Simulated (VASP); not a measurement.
# La3Mg (Pm-3m) in VASP: single point with PBEsol

Aim: the single point of La3Mg with PBEsol.

Program: VASP 6.6.1. These are calculated values, not measurements. Logs are shortened: lines on timing, memory, paths and dates and some standing lists are left out, and cuts for length are marked.

### Step 1. The cell of the first run

It takes space group Pm-3m (No. 221, cubic). The conventional cell has a = 5.139 Å, b = 5.139 Å, c = 5.139 Å, α = 90.00°, β = 90.00°, γ = 90.00°. La (site symmetry 4/mmm) has 8 La at 3.63 Å and 4 Mg at 3.63 Å within 4.8 Å. Mg (site symmetry m-3m) has 12 La at 3.63 Å within 4.8 Å.

### Step 2. Single point, PBEsol

Contents of INCAR:

```
PREC     = Accurate       # precision mode
ENCUT    = 520            # plane-wave cutoff, eV
EDIFF    = 1E-7           # SCF threshold, eV
ISMEAR   = -1             # smearing method
SIGMA    = 0.1            # smearing width, eV
LREAL    = F              # projectors in reciprocal space
LASPH    = T              # aspherical terms in the spheres
NELM     = 80             # most SCF steps
ALGO     = Normal         # electronic algorithm
ISIF     = 2              # what is computed and relaxed
LWAVE    = F              # write WAVECAR
LCHARG   = T              # write CHGCAR
GGA      = PS             # functional
LELF     = T              # ELF
LVHAR    = T            
NBANDS   = 26             # bands
```

Contents of KPOINTS:

```
regular mesh
0
Gamma
  5 5 5
```

Contents of POSCAR:

```
La3Mg
1.0
    5.1390953200      0.0000000000      0.0000000000
    0.0000000000      5.1390953200      0.0000000000
    0.0000000000      0.0000000000      5.1390953200
La Mg
3 1
Direct
    0.5000000000      0.5000000000      0.0000000000
    0.5000000000      0.0000000000      0.5000000000
    0.0000000000      0.5000000000      0.5000000000
    0.0000000000      0.0000000000      0.0000000000
```

Potentials or basis: VASP PAW PBE potentials, release 64 (La, Mg).

Launch:

```bash
$ cat potpaw_PBE.64/La/POTCAR potpaw_PBE.64/Mg/POTCAR > POTCAR
$ mpirun -np 1 vasp_std > vasp.out
```

OUTCAR:

```text
PREC = Accurate
   ENCUT = 520
   EDIFF = 1E-7
   ISMEAR = -1
   LREAL = F
   LASPH = T
   NELM = 80
   ISIF = 2
   GGA = PS

 ion  position               nearest neighbor table
   1  0.500  0.500  0.000-   2 3.63   3 3.63   4 3.63   2 3.63   3 3.63   2 3.63   4 3.63   2 3.63
                             3 3.63   4 3.63   3 3.63   4 3.63
   2  0.500  0.000  0.500-   1 3.63   3 3.63   4 3.63   1 3.63   4 3.63   1 3.63   3 3.63   1 3.63
                             3 3.63   4 3.63   4 3.63   3 3.63
   3  0.000  0.500  0.500-   1 3.63   2 3.63   4 3.63   1 3.63   4 3.63   2 3.63   4 3.63   4 3.63
                             1 3.63   2 3.63   1 3.63   2 3.63
   4  0.000  0.000  0.000-   1 3.63   2 3.63   3 3.63   2 3.63   3 3.63   1 3.63   3 3.63   3 3.63
                             1 3.63   2 3.63   2 3.63   1 3.63

  LATTYP: Found a simple cubic cell.
 ALAT       =     5.1390953200

  Lattice vectors:

 A1 = (   5.1390953200,   0.0000000000,   0.0000000000)
 A2 = (   0.0000000000,   5.1390953200,   0.0000000000)
 A3 = (   0.0000000000,   0.0000000000,   5.1390953200)

Analysis of symmetry for initial positions (statically):
=====================================================================
 Subroutine PRICEL returns:
 Original cell was already a primitive cell.

 Routine SETGRP: Setting up the symmetry group for a
 simple cubic supercell.

 Subroutine GETGRP returns: Found 48 space group operations
 (whereof 48 operations were pure point group operations)
 out of a pool of 48 trial point group operations.

The static configuration has the point symmetry O_h .

Analysis of symmetry for dynamics (positions and initial velocities):
=====================================================================
 Subroutine PRICEL returns:
 Original cell was already a primitive cell.

 Routine SETGRP: Setting up the symmetry group for a
 simple cubic supercell.

 Subroutine GETGRP returns: Found 48 space group operations
 (whereof 48 operations were pure point group operations)
 out of a pool of 48 trial point group operations.

The dynamic configuration has the point symmetry O_h .

 Subroutine INISYM returns: Found 48 space group operations
 (whereof 48 operations are pure point group operations),
 and found     1 'primitive' translations

----------------------------------------------------------------------------------------

                                     Primitive cell

  volume of cell :     135.7251

  direct lattice vectors                    reciprocal lattice vectors
     5.139095320  0.000000000  0.000000000     0.194586778  0.000000000  0.000000000
     0.000000000  5.139095320  0.000000000     0.000000000  0.194586778  0.000000000
     0.000000000  0.000000000  5.139095320     0.000000000  0.000000000  0.194586778

  length of vectors
     5.139095320  5.139095320  5.139095320     0.194586778  0.194586778  0.194586778

  position of ions in fractional coordinates (direct lattice)
     0.500000000  0.500000000  0.000000000
     0.500000000  0.000000000  0.500000000
     0.000000000  0.500000000  0.500000000
     0.000000000  0.000000000  0.000000000

  ion indices of the primitive-cell ions
   primitive index   ion index
                 1           1
                 2           2
                 3           3
                 4           4

----------------------------------------------------------------------------------------

 KPOINTS: regular mesh

Automatic generation of k-mesh.
 Grid dimensions read from file:
 generate k-points for:    5    5    5

 Generating k-lattice:

  Cartesian coordinates                     Fractional coordinates (reciprocal lattice)
     0.038917356  0.000000000  0.000000000     0.200000000  0.000000000  0.000000000
     0.000000000  0.038917356  0.000000000     0.000000000  0.200000000  0.000000000
     0.000000000  0.000000000  0.038917356     0.000000000  0.000000000  0.200000000

  Length of vectors
     0.038917356  0.038917356  0.038917356

  Shift w.r.t. Gamma in fractional coordinates (k-lattice)
     0.000000000  0.000000000  0.000000000

 Subroutine IBZKPT returns following result:
 ===========================================

 Found     10 irreducible k-points:

 Following reciprocal coordinates:
            Coordinates               Weight
  0.000000  0.000000  0.000000      1.000000
  0.200000  0.000000  0.000000      6.000000
  0.400000  0.000000  0.000000      6.000000
  0.200000  0.200000  0.000000     12.000000
  0.400000  0.200000  0.000000     24.000000
  0.400000  0.400000  0.000000     12.000000
  0.200000  0.200000  0.200000      8.000000
  0.400000  0.200000  0.200000     24.000000
  0.400000  0.400000  0.200000     24.000000
  0.400000  0.400000  0.400000      8.000000
   k-points           NKPTS =     10   k-points in BZ     NKDIM =     10   number of bands    NBANDS=     26
   number of dos      NEDOS =    301   number of ions     NIONS =      4
   total plane-waves  NPLWV =  64000
   dimension x,y,z NGX =    40 NGY =   40 NGZ =   40
   dimension x,y,z NGXF=    80 NGYF=   80 NGZF=   80
   ions per type =               3   1
   NGX,Y,Z   is equivalent  to a cutoff of  12.94, 12.94, 12.94 a.u.
   NGXF,Y,Z  is equivalent  to a cutoff of  25.88, 25.88, 25.88 a.u.
 SYSTEM =  unknown system
   PREC   = accura    normal or accurate (medium, high low for compatibility)
   ISTART =      0    job   : 0-new  1-cont  2-samecut
   ICHARG =      2    charge: 1-file 2-atom 10-const
   ISPIN  =      1    spin polarized calculation?
   LNONCOLLINEAR =      F non collinear calculations
   LSORBIT =      F    spin-orbit coupling
   LASPH  =      T    aspherical Exc in radial PAW
   ENCUT  =  520.0 eV  38.22 Ry    6.18 a.u.   9.56  9.56  9.56*2*pi/ulx,y,z
   NELM   =     80;   NELMIN=  2; NELMDL= -5     # of ELM steps
   EDIFF  = 0.1E-06   stopping-criterion for ELM
   LREAL  =      F    real-space projection
   EDIFFG = 0.1E-05   stopping-criterion for IOM
   NSW    =      0    number of steps for IOM
   IBRION =     -1    ionic relax: 0-MD 1-quasi-New 2-CG
   NFREE  =      0    steps in history (QN), initial steepest desc. (CG)
   ISIF   =      2    stress and relaxation
   ISYM   =      2    0-nonsym 1-usesym 2-fastsym
   POTIM  = 0.5000    time-step for ionic-motion
   TEBEG  =    0.0;   TEEND  =   0.0 temperature during run
   PSTRESS=    0.0 pullay stress
   NELECT =      35.0000    total number of electrons
   NUPDOWN=      -1.0000    fix difference up-down
   EMIN   =  10.00;   EMAX   =-10.00  energy-range for DOS
   EFERMI =   0.00;   METHOD = LEGACY
   ISMEAR =    -1;   SIGMA  =   0.10  broadening in eV -4-tet -1-fermi 0-gaus
   EFERMI_NEDOS =   21; number of points for ismear=-14 and -15
   IALGO  =     38    algorithm
   IMIX   =      4    mixing-type and parameters
     AMIX     =   0.40;   BMIX     =  1.00
     AMIX_MAG =   1.60;   BMIX_MAG =  1.00
  volume/ion in A,a.u.               =      33.93       228.98
  Fermi-wavevector in a.u.,A,eV,Ry     =   1.042023  1.969139 14.773382  1.085813
  Thomas-Fermi vector in A             =   2.176670
   LORBIT       =      0    0 simple, 1 ext, 2 COOP (PROOUT), +10 PAW based schemes
   GGA     = PS    functional components
   LHFCALC =     F    Hartree Fock is set to
   AEXX    =    0.0000 exact exchange contribution
   IVDW    =     0    specifies the selected vdW correction
   LEPSILON=     F    determine dielectric tensor
   LRPA    =     F    only Hartree local field effects (RPA)
 non-spin polarized calculation
  energy-cutoff  :      520.00
  volume of cell :      135.73
 maximum number of plane-waves:      3743
 NGX is ok and might be reduce to    40
   NGX = 19   NGY = 19   NGZ = 19

 number of electron      35.0000004 magnetization

 Free energy of the ion-electron system (eV)
  ---------------------------------------------------
  ext. energy  EPLUGINS =         0.00000000
  ---------------------------------------------------
  free energy    TOTEN  =       -17.87059997 eV

  energy without entropy =      -17.66771902  energy(sigma->0) =      -17.76915949

 E-fermi :   6.6327     XC(G=0):  -9.4365

 val. band max:        6.5320461321   @ k =   0.4000   0.2000   0.0000
 cond. band min:       6.7184176057   @ k =   0.4000   0.2000   0.2000
 fundamental gap:      0.1863714736
 Fermi energy:         6.6326518712

 k-point     1 :       0.0000    0.0000    0.0000
  band No.  band energies     occupation
      1     -26.1859      2.00000
      2     -25.9115      2.00000
      3     -25.9115      2.00000
      4     -10.3488      2.00000
      5     -10.3488      2.00000
      6     -10.3488      2.00000
[... 18 lines left out ...]
     25       8.5120      0.00000
     26       8.5392      0.00000

 k-point     2 :       0.2000    0.0000    0.0000
  band No.  band energies     occupation
      1     -26.1633      2.00000
      2     -25.9349      2.00000
      3     -25.9111      2.00000
      4     -10.2901      2.00000
      5     -10.2901      2.00000
      6     -10.2585      2.00000
[... 18 lines left out ...]
     25       8.5018      0.00000
     26       8.5130      0.00000

 k-point     3 :       0.4000    0.0000    0.0000
  band No.  band energies     occupation
      1     -26.1105      2.00000
      2     -25.9891      2.00000
      3     -25.9105      2.00000
      4     -10.1652      2.00000
      5     -10.1652      2.00000
      6     -10.0069      2.00000
[... 18 lines left out ...]
     25       8.3774      0.00000
     26       8.3866      0.00000

 k-point     4 :       0.2000    0.2000    0.0000
  band No.  band energies     occupation
      1     -26.1424      2.00000
      2     -25.9433      2.00000
      3     -25.9237      2.00000
      4     -10.3345      2.00000
      5     -10.2293      2.00000
      6     -10.0969      2.00000
[... 18 lines left out ...]
     25       8.3797      0.00000
     26       8.5298      0.00000
[... 90 lines left out ...]
      1     -26.0775      2.00000
      2     -25.9889      2.00000
      3     -25.9423      2.00000
      4     -10.3995      2.00000
      5     -10.0495      2.00000
      6     -10.0188      2.00000
[... 18 lines left out ...]
     25       8.3537      0.00000
     26       8.4954      0.00000

 k-point     9 :       0.4000    0.4000    0.2000
  band No.  band energies     occupation
      1     -26.0399      2.00000
      2     -25.9936      2.00000
      3     -25.9739      2.00000
      4     -10.4946      2.00000
      5     -10.2074      2.00000
      6     -10.0274      2.00000
[... 18 lines left out ...]
     25       8.3941      0.00000
     26       8.4722      0.00000

 k-point    10 :       0.4000    0.4000    0.4000
  band No.  band energies     occupation
      1     -26.0193      2.00000
      2     -25.9928      2.00000
      3     -25.9928      2.00000
      4     -10.6837      2.00000
      5     -10.2106      2.00000
      6     -10.1998      2.00000
[... 18 lines left out ...]
     25       8.4541      0.00000
     26       8.4586      0.00000

------------------------ aborting loop because EDIFF is reached ----------------------------------------

  FORCE on cell =-STRESS in cart. coord.  units (eV):
  Direction    XX          YY          ZZ          XY          YZ          ZX
  --------------------------------------------------------------------------------------
  -------------------------------------------------------------------------------------
  Total       -1.6648873     -1.6648873     -1.6648873     -0.0000000     -0.0000000     -0.0000000
  in kB      -19.6532961    -19.6532961    -19.6532961     -0.0000000     -0.0000000     -0.0000000
  external PRESSURE =     -19.6532961 kB  Pullay stress =       0.0000000 kB

 VOLUME and BASIS-vectors are now :
 -----------------------------------------------------------------------------
  energy-cutoff  :      520.00
  volume of cell :      135.73
      direct lattice vectors                 reciprocal lattice vectors
     5.139095320  0.000000000  0.000000000     0.194586778  0.000000000  0.000000000
     0.000000000  5.139095320  0.000000000     0.000000000  0.194586778  0.000000000
     0.000000000  0.000000000  5.139095320     0.000000000  0.000000000  0.194586778

 POSITION                                       TOTAL-FORCE (eV/Angst)
 -----------------------------------------------------------------------------------
      2.56955      2.56955      0.00000         0.000000      0.000000      0.000000
      2.56955      0.00000      2.56955         0.000000      0.000000      0.000000
      0.00000      2.56955      2.56955         0.000000      0.000000      0.000000
      0.00000      0.00000      0.00000         0.000000      0.000000      0.000000
 -----------------------------------------------------------------------------------
    total drift:                                0.000000     -0.000000     -0.000000

  FREE ENERGIE OF THE ION-ELECTRON SYSTEM (eV)
  ---------------------------------------------------
  free  energy   TOTEN  =       -17.8705999717 eV

  energy  without entropy=      -17.6677190168  energy(sigma->0) =      -17.76915949
```

It took 71 s on 1 thread of Intel Xeon Platinum 8259CL at 2.50GHz (Skylake/Cascade Lake), shared host; peak memory 0.26 GiB.

What came out:

```
Free energy            : -17.8706 eV
Pressure               : -2.0 GPa
Band gap on the k mesh : zero (an odd number of electrons rules out a gap without spin polarisation)
```

Caveat: the PAW data sets were made with another functional, which shifts forces and pressure a little; spin-orbit coupling is left out, which moves the levels of the heavy elements.
